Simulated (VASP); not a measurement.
# SrAl2H2 (P-3m1) in VASP: a series of runs

SrAl2H2 is run at these levels: PBEsol; tasks: single point, relaxation of cell and atoms.

Everything below comes from runs of VASP 6.6.1. Logs are shortened: lines on timing, memory, paths and dates and some standing lists are left out, and cuts for length are marked.

**1. The cell of the first run**

The structure is trigonal, space group P-3m1 (No. 164). Conventional cell: a = 4.502 Å, b = 4.502 Å, c = 4.547 Å, α = 90.00°, β = 90.00°, γ = 120.00°. Sr (site symmetry -3m) has 6 H at 2.63 Å and 6 Al at 3.35 Å within 3.5 Å. Within 2.3 Å of Al (site symmetry 3m) lie 1 H at 1.73 Å. Within 2.3 Å of H (site symmetry 3m) lie 1 Al at 1.73 Å.

**2. Single point, PBEsol**

The input, INCAR:

```
SYSTEM = SrAl2H2
ALGO     = Normal         ! electronic algorithm
EDIFF    = 1E-6           ! SCF threshold, eV
ENCUT    = 520            ! plane-wave cutoff, eV
GGA      = PS             ! functional
ISIF     = 2              ! what is computed and relaxed
ISMEAR   = 0              ! smearing method
LASPH    = .TRUE.         ! aspherical terms in the spheres
LCHARG   = .FALSE.        ! write CHGCAR
LREAL    = .FALSE.        ! projectors in reciprocal space
LWAVE    = .FALSE.        ! write WAVECAR
NBANDS   = 17             ! bands
NELM     = 60             ! most SCF steps
PREC     = Accurate       ! precision mode
SIGMA    = 0.1            ! smearing width, eV
```

The input, KPOINTS:

```
k-points
0
G
  6 6 5
  0 0 0
```

The input, POSCAR:

```
SrAl2H2
1.0
    4.5016182442      0.0000000000      0.0000000000
   -2.2508091221      3.8985157576      0.0000000000
    0.0000000000      0.0000000000      4.5473856377
Sr Al H
1 2 2
Direct
    0.0000000000      0.0000000000      0.0000000000
    0.3333333333      0.6666666667      0.4634989700
    0.6666666667      0.3333333333      0.5365010300
    0.3333333333      0.6666666667      0.0830858055
    0.6666666667      0.3333333333      0.9169141945
```

Potentials or basis: VASP PAW PBE potentials, release 64 (Sr_sv, Al, H).

Run with:

```
cat potpaw_PBE.64/Sr_sv/POTCAR potpaw_PBE.64/Al/POTCAR potpaw_PBE.64/H/POTCAR > POTCAR
mpirun -np 1 vasp_std > vasp.out
```

OUTCAR:

```text
SYSTEM = SrAl2H2
   EDIFF = 1E-6
   ENCUT = 520
   GGA = PS
   ISIF = 2
   ISMEAR = 0
   LASPH = .TRUE.
   LREAL = .FALSE.
   NELM = 60
   PREC = Accurate

 ion  position               nearest neighbor table
   1  0.000  0.000  0.000-   4 2.63   5 2.63   4 2.63   5 2.63   5 2.63   4 2.63   2 3.35   3 3.35
                             2 3.35   3 3.35   2 3.35   3 3.35   3 3.56   2 3.56   2 3.56   3 3.56
   2  0.333  0.667  0.463-   4 1.73   3 2.62   3 2.62   3 2.62   1 3.35   1 3.35   1 3.35   1 3.56
                             1 3.56   1 3.56
   3  0.667  0.333  0.537-   5 1.73   2 2.62   2 2.62   2 2.62   1 3.35   1 3.35   1 3.35   1 3.56
                             1 3.56   1 3.56
   4  0.333  0.667  0.083-   2 1.73   1 2.63   1 2.63   1 2.63
   5  0.667  0.333  0.917-   3 1.73   1 2.63   1 2.63   1 2.63

  LATTYP: Found a hexagonal cell.
 ALAT       =     4.5016182442
 C/A-ratio  =     1.0101668758

  Lattice vectors:

 A1 = (   4.5016182442,   0.0000000000,   0.0000000000)
 A2 = (  -2.2508091221,   3.8985157576,   0.0000000000)
 A3 = (   0.0000000000,   0.0000000000,   4.5473856377)

Analysis of symmetry for initial positions (statically):
=====================================================================
 Subroutine PRICEL returns:
 Original cell was already a primitive cell.

 Routine SETGRP: Setting up the symmetry group for a
 hexagonal supercell.

 Subroutine GETGRP returns: Found 12 space group operations
 (whereof 12 operations were pure point group operations)
 out of a pool of 24 trial point group operations.

The static configuration has the point symmetry D_3d.

Analysis of symmetry for dynamics (positions and initial velocities):
=====================================================================
 Subroutine PRICEL returns:
 Original cell was already a primitive cell.

 Routine SETGRP: Setting up the symmetry group for a
 hexagonal supercell.

 Subroutine GETGRP returns: Found 12 space group operations
 (whereof 12 operations were pure point group operations)
 out of a pool of 24 trial point group operations.

The dynamic configuration has the point symmetry D_3d.

 Subroutine INISYM returns: Found 12 space group operations
 (whereof 12 operations are pure point group operations),
 and found     1 'primitive' translations

----------------------------------------------------------------------------------------

                                     Primitive cell
[... 95 lines left out ...]
   ENCUT  =  520.0 eV  38.22 Ry    6.18 a.u.   8.37  8.37  8.46*2*pi/ulx,y,z
   NELM   =     60;   NELMIN=  2; NELMDL= -5     # of ELM steps
   EDIFF  = 0.1E-05   stopping-criterion for ELM
   LREAL  =      F    real-space projection
   EDIFFG = 0.1E-04   stopping-criterion for IOM
   NSW    =      0    number of steps for IOM
   IBRION =     -1    ionic relax: 0-MD 1-quasi-New 2-CG
   NFREE  =      0    steps in history (QN), initial steepest desc. (CG)
   ISIF   =      2    stress and relaxation
   ISYM   =      2    0-nonsym 1-usesym 2-fastsym
   POTIM  = 0.5000    time-step for ionic-motion
   TEBEG  =    0.0;   TEEND  =   0.0 temperature during run
   PSTRESS=    0.0 pullay stress
   NELECT =      18.0000    total number of electrons
   NUPDOWN=      -1.0000    fix difference up-down
   EMIN   =  10.00;   EMAX   =-10.00  energy-range for DOS
   EFERMI =   0.00;   METHOD = LEGACY
   ISMEAR =     0;   SIGMA  =   0.10  broadening in eV -4-tet -1-fermi 0-gaus
   EFERMI_NEDOS =   21; number of points for ismear=-14 and -15
   IALGO  =     38    algorithm
   IMIX   =      4    mixing-type and parameters
     AMIX     =   0.40;   BMIX     =  1.00
     AMIX_MAG =   1.60;   BMIX_MAG =  1.00
  volume/ion in A,a.u.               =      15.96       107.71
  Fermi-wavevector in a.u.,A,eV,Ry     =   0.996527  1.883163 13.511485  0.993066
  Thomas-Fermi vector in A             =   2.128621
   LORBIT       =      0    0 simple, 1 ext, 2 COOP (PROOUT), +10 PAW based schemes
   GGA     = PS    functional components
   LHFCALC =     F    Hartree Fock is set to
   AEXX    =    0.0000 exact exchange contribution
   IVDW    =     0    specifies the selected vdW correction
   LEPSILON=     F    determine dielectric tensor
   LRPA    =     F    only Hartree local field effects (RPA)
 non-spin polarized calculation
 Gauss-broadening in eV      SIGMA  =   0.10
  energy-cutoff  :      520.00
  volume of cell :       79.80
 maximum number of plane-waves:      2165
 NGX is ok and might be reduce to    36
   NGX = 17   NGY = 17   NGZ = 17

 number of electron      18.0000000 magnetization

 Free energy of the ion-electron system (eV)
  ---------------------------------------------------
  ext. energy  EPLUGINS =         0.00000000
  ---------------------------------------------------
  free energy    TOTEN  =       -18.16483839 eV

  energy without entropy =      -18.16355319  energy(sigma->0) =      -18.16419579

 E-fermi :   4.3144     XC(G=0):  -9.3974

 val. band max:        4.0300927463   @ k =   0.5000   0.0000   0.0000
 cond. band min:       4.3873341280   @ k =   0.3333  -0.0000   0.0000
 fundamental gap:      0.3572413817
 Fermi energy:         4.3144241428

 k-point     1 :       0.0000    0.0000    0.0000
  band No.  band energies     occupation
      1     -31.1295      2.00000
      2     -13.2005      2.00000
      3     -13.1590      2.00000
      4     -13.1590      2.00000
      5      -4.6148      2.00000
      6       0.3355      2.00000
[... 457 lines left out ...]
      4     -13.1787      2.00000
      5      -2.8513      2.00000
      6      -1.6174      2.00000
[... 9 lines left out ...]
     16       9.7747      0.00000
     17      10.4868      0.00000

 [... further k-points ...]
[... 5 lines left out ...]
  --------------------------------------------------------------------------------------
  -------------------------------------------------------------------------------------
  Total        0.0598731      0.0598731      0.0385166      0.0000000      0.0000000      0.0000000
  in kB        1.2020232      1.2020232      0.7732660      0.0000000      0.0000000      0.0000000
  external PRESSURE =       1.0591041 kB  Pullay stress =       0.0000000 kB

 VOLUME and BASIS-vectors are now :
 -----------------------------------------------------------------------------
  energy-cutoff  :      520.00
  volume of cell :       79.80
      direct lattice vectors                 reciprocal lattice vectors
     4.501618244  0.000000000  0.000000000     0.222142338  0.128253938  0.000000000
    -2.250809122  3.898515758  0.000000000     0.000000000  0.256507877  0.000000000
     0.000000000  0.000000000  4.547385638     0.000000000  0.000000000  0.219906575

 POSITION                                       TOTAL-FORCE (eV/Angst)
 -----------------------------------------------------------------------------------
      0.00000      0.00000      0.00000        -0.000000      0.000000      0.000000
     -0.00000      2.59901      2.10771         0.000000     -0.000000      0.002710
      2.25081      1.29951      2.43968         0.000000      0.000000     -0.002710
     -0.00000      2.59901      0.37782        -0.000000      0.000000     -0.002135
      2.25081      1.29951      4.16956         0.000000      0.000000      0.002135
 -----------------------------------------------------------------------------------
    total drift:                                0.000000      0.000000     -0.000000

  FREE ENERGIE OF THE ION-ELECTRON SYSTEM (eV)
  ---------------------------------------------------
  free  energy   TOTEN  =       -18.1648383854 eV

  energy  without entropy=      -18.1635531893  energy(sigma->0) =      -18.16419579
```

OSZICAR:

```text
N       E                     dE             d eps       ncg     rms          rms(c)
DAV:   1     0.450694400812E+02    0.45069E+02   -0.78313E+03   918   0.926E+02
DAV:   2    -0.158460285166E+02   -0.60915E+02   -0.58840E+02  1165   0.164E+02
DAV:   3    -0.186726853394E+02   -0.28267E+01   -0.28131E+01  1474   0.292E+01
DAV:   4    -0.187332774462E+02   -0.60592E-01   -0.60572E-01  1272   0.359E+00
DAV:   5    -0.187340339167E+02   -0.75647E-03   -0.75645E-03  1420   0.424E-01    0.156E+01
DAV:   6    -0.182941364313E+02    0.43990E+00   -0.25326E-01  1186   0.304E+00    0.900E+00
DAV:   7    -0.181679160751E+02    0.12622E+00   -0.56314E-01  1182   0.424E+00    0.204E+00
DAV:   8    -0.181717426604E+02   -0.38266E-02   -0.62702E-02  1079   0.130E+00    0.232E+00
DAV:   9    -0.181735446624E+02   -0.18020E-02   -0.20514E-03  1319   0.265E-01    0.191E+00
DAV:  10    -0.181722701854E+02    0.12745E-02   -0.55112E-02  1076   0.144E+00    0.678E+00
DAV:  11    -0.181663549675E+02    0.59152E-02   -0.13744E-02  1043   0.814E-01    0.344E+00
DAV:  12    -0.181649439212E+02    0.14110E-02   -0.58463E-03  1488   0.454E-01    0.104E+00
DAV:  13    -0.181648976709E+02    0.46250E-04   -0.26597E-04  1215   0.998E-02    0.636E-01
DAV:  14    -0.181648395148E+02    0.58156E-04   -0.54591E-04  1263   0.139E-01    0.314E-01
DAV:  15    -0.181648379876E+02    0.15272E-05   -0.59373E-05  1109   0.534E-02    0.977E-02
DAV:  16    -0.181648383854E+02   -0.39784E-06   -0.78623E-06  1346   0.170E-02
   1 F= -.18164838E+02 E0= -.18164196E+02  d E =-.128520E-02
```

stdout:

```text
POSCAR found type information on POSCAR SrAlH
 POSCAR found :  3 types and       5 ions
 scaLAPACK will be used
 -----------------------------------------------------------------------------
|                                                                             |
|                                                                             |
|     You enforced a specific xc type in the INCAR file but a different       |
|     I HOPE YOU KNOW WHAT YOU ARE DOING!                                     |
|                                                                             |
 -----------------------------------------------------------------------------

 LDA part: xc-table for (Slater+PW92), standard interpolation
 POSCAR, INCAR and KPOINTS ok, starting setup
 FFT: planning ... GRIDC
 FFT: planning ... GRID_SOFT
 FFT: planning ... GRID
 WAVECAR not read
 entering main loop
```

Wall time 44 s (1 thread of Intel Xeon Platinum 8259CL at 2.50GHz (Skylake/Cascade Lake), shared host); peak memory 0.22 GiB.

What came out:

```
Free energy            : -18.1648 eV
Pressure               : 0.1 GPa
Band gap on the k mesh : zero (band 9 reaches 4.46 eV, above the bottom of band 10 at 4.03 eV)
```

Forces in eV/Å, atoms in the order of the input:
```
Sr   0.000  0.000  0.000
Al   0.000  0.000  0.003
Al   0.000  0.000 -0.003
H    0.000  0.000 -0.002
H    0.000  0.000  0.002
```

Levels at points of the mesh, in eV from the Fermi level:
| k point | band 6 | band 7 | band 8 | band 9 | band 10 | band 11 | band 12 | band 13 |
| --- | --- | --- | --- | --- | --- | --- | --- | --- |
| (0.00, 0.00, 0.00) | -3.98 | -3.26 | -0.72 | -0.72 | 0.26 | 2.69 | 2.69 | 3.91 |
| (0.50, 0.00, 0.00) | -6.46 | -2.77 | -1.66 | -1.09 | -0.28 | 2.21 | 2.47 | 2.85 |

Caveat: the PAW data sets were made with another functional, which shifts forces and pressure a little.

**3. Relaxation of cell and atoms, PBEsol**

This run uses another cell than the first one, of 16.75 Å³/atom, 1.049 times its volume.

The input, INCAR:

```
PREC = Accurate
ENCUT = 600
EDIFF = 1E-6
ISMEAR = 0
SIGMA = 0.1
LREAL = F
LASPH = T
NELM = 100
ALGO = Normal
ISIF = 3
LWAVE = F
LCHARG = F
GGA = PS
IBRION = 2
NSW = 60
EDIFFG = -0.01
```

The input, KPOINTS:

```
Automatic mesh
0
Gamma
  6 6 5
```

The input, POSCAR:

```
SrAl2H2
1.0
    4.5253000000      0.0000000000      0.0000000000
   -2.2626500000      3.9190247600      0.0000000000
    0.0000000000      0.0000000000      4.7214000000
Sr Al H
1 2 2
Direct
    0.0000000000      0.0000000000      0.0000000000
    0.3333333333      0.6666666667      0.4589000000
    0.6666666667      0.3333333333      0.5411000000
    0.3333333333      0.6666666667      0.0976000000
    0.6666666667      0.3333333333      0.9024000000
```

Potentials or basis: VASP PAW PBE potentials, release 64 (Sr_sv, Al, H).

Run with:

```
cat potpaw_PBE.64/Sr_sv/POTCAR potpaw_PBE.64/Al/POTCAR potpaw_PBE.64/H/POTCAR > POTCAR
mpirun -np 1 vasp_std > vasp.out
```

OUTCAR:

```text
PREC = Accurate
   ENCUT = 600
   EDIFF = 1E-6
   ISMEAR = 0
   LREAL = F
   LASPH = T
   NELM = 100
   ISIF = 3
   GGA = PS
   IBRION = 2
   NSW = 60
   EDIFFG = -0.01

 ion  position               nearest neighbor table
   1  0.000  0.000  0.000-   4 2.65   5 2.65   5 2.65   4 2.65   5 2.65   4 2.65   2 3.39   3 3.39
                             2 3.39   3 3.39   3 3.39   2 3.39   3 3.65   2 3.65   3 3.65   2 3.65
   2  0.333  0.667  0.459-   4 1.71   3 2.64   3 2.64   3 2.64   1 3.39   1 3.39   1 3.39   1 3.65
                             1 3.65   1 3.65
   3  0.667  0.333  0.541-   5 1.71   2 2.64   2 2.64   2 2.64   1 3.39   1 3.39   1 3.39   1 3.65
                             1 3.65   1 3.65
   4  0.333  0.667  0.098-   2 1.71   1 2.65   1 2.65   1 2.65
   5  0.667  0.333  0.902-   3 1.71   1 2.65   1 2.65   1 2.65

  LATTYP: Found a hexagonal cell.
 ALAT       =     4.5253000000
 C/A-ratio  =     1.0433341436

  Lattice vectors:

 A1 = (   4.5253000000,   0.0000000000,   0.0000000000)
 A2 = (  -2.2626500000,   3.9190247600,   0.0000000000)
 A3 = (   0.0000000000,   0.0000000000,   4.7214000000)

Analysis of symmetry for initial positions (statically):
=====================================================================
 Subroutine PRICEL returns:
 Original cell was already a primitive cell.

 Routine SETGRP: Setting up the symmetry group for a
 hexagonal supercell.

 Subroutine GETGRP returns: Found 12 space group operations
 (whereof 12 operations were pure point group operations)
[... 367 lines left out ...]

 number of electron      17.9999999 magnetization

 Free energy of the ion-electron system (eV)
  ---------------------------------------------------
  ext. energy  EPLUGINS =         0.00000000
  ---------------------------------------------------
  free energy    TOTEN  =       -18.16572041 eV

  energy without entropy =      -18.16442836  energy(sigma->0) =      -18.16507438

 E-fermi :   4.3016     XC(G=0):  -9.3887

 val. band max:        4.0192598451   @ k =   0.5000   0.0000   0.0000
 cond. band min:       4.3748919857   @ k =   0.3333   0.0000   0.0000
 fundamental gap:      0.3556321406
 Fermi energy:         4.3015702983

 k-point     1 :       0.0000    0.0000    0.0000
  band No.  band energies     occupation
      1     -31.1503      2.00000
      2     -13.2206      2.00000
      3     -13.1794      2.00000
      4     -13.1794      2.00000
      5      -4.6195      2.00000
      6       0.3205      2.00000
      7       1.0513      2.00000
      8       3.5774      2.00000
      9       3.5774      2.00000
     10       4.5605      0.00025
     11       6.9886      0.00000
     12       6.9886      0.00000
     13       8.2056      0.00000
[... 354 lines left out ...]
  band No.  band energies     occupation
      1     -31.1442      2.00000
      2     -13.2829      2.00000
      3     -13.2633      2.00000
      4     -13.1989      2.00000
      5      -2.8603      2.00000
      6      -1.6268      2.00000
      7       0.6213      2.00000
      8       1.8121      2.00000
      9       2.9216      2.00000
     10       6.2803      0.00000
     11       6.5962      0.00000
     12       7.2216      0.00000
     13       8.1735      0.00000

 [... further k-points ...]
[... 5 lines left out ...]
  --------------------------------------------------------------------------------------
  -------------------------------------------------------------------------------------
  Total       -0.0017035     -0.0017035      0.0098902      0.0000000      0.0000000      0.0000000
  in kB       -0.0341236     -0.0341236      0.1981110      0.0000000      0.0000000      0.0000000
  external PRESSURE =       0.0432879 kB  Pullay stress =       0.0000000 kB
[... 20 lines left out ...]
  FREE ENERGIE OF THE ION-ELECTRON SYSTEM (eV)
  ---------------------------------------------------
  free  energy   TOTEN  =       -18.1657204056 eV

  energy  without entropy=      -18.1644283604  energy(sigma->0) =      -18.16507438

 reached required accuracy - stopping structural energy minimisation
```

CONTCAR:

```text
SrAl2H2
   1.00000000000000
     4.5054036548195722   -0.0000000000000000   -0.0000000000000000
    -2.2527018274097861    3.9017940196277099    0.0000000000000000
     0.0000000000000000    0.0000000000000000    4.5499768181372655
  Sr              Al              H
     1     2     2
Direct
     0.0000000000000000    0.0000000000000000    0.0000000000000000
     0.3333333332999970    0.6666666667000030    0.4635718002202345
     0.6666666667000030    0.3333333332999970    0.5364281997797655
     0.3333333332999970    0.6666666667000030    0.0832715624688782
     0.6666666667000030    0.3333333332999970    0.9167284375311219

  0.00000000E+00  0.00000000E+00  0.00000000E+00
  0.00000000E+00  0.00000000E+00  0.00000000E+00
  0.00000000E+00  0.00000000E+00  0.00000000E+00
  0.00000000E+00  0.00000000E+00  0.00000000E+00
  0.00000000E+00  0.00000000E+00  0.00000000E+00
```

Run time: 3.8 min. Hardware: 1 thread of Intel Xeon Platinum 8259CL at 2.50GHz (Skylake/Cascade Lake), shared host; peak memory 0.26 GiB.

What came out:

```
Free energy                            : -18.1657 eV
Relaxed volume                         : 16.00 Å³/atom
Relaxed cell                           : a = 4.505 Å, b = 4.505 Å, c = 4.550 Å, α = 90.00°, β = 90.00°, γ = 120.00°
Space group after relaxing (to 0.05 Å) : P-3m1 (No. 164)
Energy gained by relaxing              : 5.1 meV/atom
Ionic steps                            : 12
Pressure after relaxing                : 0.0 GPa
Band gap on the k mesh                 : zero (band 9 reaches 4.44 eV, above the bottom of band 10 at 4.02 eV)
```

The path:
| step | energy change (eV) | largest force (eV/Å) | pressure (GPa) | volume (Å³) |
| --- | --- | --- | --- | --- |
| 1 | 0.0000 | 0.1929 | -1.26 | 83.73 |
| 2 | -0.0128 | 0.0986 | -0.45 | 82.15 |
| 3 | -0.0150 | 0.0667 | 0.08 | 81.20 |
| 4 | -0.0182 | 0.0722 | 0.07 | 81.02 |
| 5 | -0.0228 | 0.0939 | 0.08 | 80.46 |
| 6 | -0.0229 | 0.0979 | 0.08 | 80.37 |
| 7 | -0.0240 | 0.0798 | -0.15 | 80.42 |
| 8 | -0.0240 | 0.0793 | -0.15 | 80.42 |
| 9 | -0.0252 | 0.0453 | -0.01 | 80.12 |
| 10 | -0.0256 | 0.0107 | 0.12 | 79.83 |
| 11 | -0.0257 | 0.0045 | -0.07 | 80.08 |
| 12 | -0.0257 | 0.0013 | 0.00 | 79.98 |

Final structure:
```yaml
crystal:
  lattice:
    - [4.50540, 0.00000, 0.00000]
    - [-2.25270, 3.90179, 0.00000]
    - [0.00000, 0.00000, 4.54998]
  atoms:
    - { symbol: Sr, position: [0.00000, 0.00000, 0.00000] }
    - { symbol: Al, position: [0.33333, 0.66667, 0.46357] }
    - { symbol: Al, position: [0.66667, 0.33333, 0.53643] }
    - { symbol: H, position: [0.33333, 0.66667, 0.08327] }
    - { symbol: H, position: [0.66667, 0.33333, 0.91673] }
```

Caveat: the PAW data sets were made with another functional, which shifts forces and pressure a little.
